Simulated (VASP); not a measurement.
Zn5Cd2S8 (a cell with a defect), 15 atoms in the cell. The cell holds a defect, 15 atoms: a = 7.868 Å, b = 7.868 Å, c = 7.868 Å, α = 60.00°, β = 60.00°, γ = 60.00°. 

- Program: VASP 6.6.1
- Task: single point
- Functional: PBE
- Potentials or basis: VASP PAW PBE potentials, release 64 (Zn, Cd, S)
- Cutoff: 520 eV
- k mesh: 4 × 4 × 4
- Occupations: gaussian, width 0.05 eV
- Spin: no spin polarisation
- Dipole correction: no
- Further INCAR settings: LREAL = Auto; ALGO = Fast; EDIFF = 1e-06; NBANDS = 79

Potentials or basis: VASP PAW PBE potentials, release 64 (Zn, Cd, S).

The run is started by

```console
$ cat potpaw_PBE.64/Zn/POTCAR potpaw_PBE.64/Cd/POTCAR potpaw_PBE.64/S/POTCAR > POTCAR
$ mpirun -np 1 vasp_std > vasp.out
```

Hardware: 1 thread of Intel(R) Xeon(R) 6975P-C (Granite Rapids) (shared host).

**Question.** Estimate the wall time of this run.

**Answer.** Wall time 23 min on 1 thread of Intel(R) Xeon(R) 6975P-C (Granite Rapids), with other jobs on the host, peak memory 0.86 GiB. Counts: scf iterations 18, k points 36.
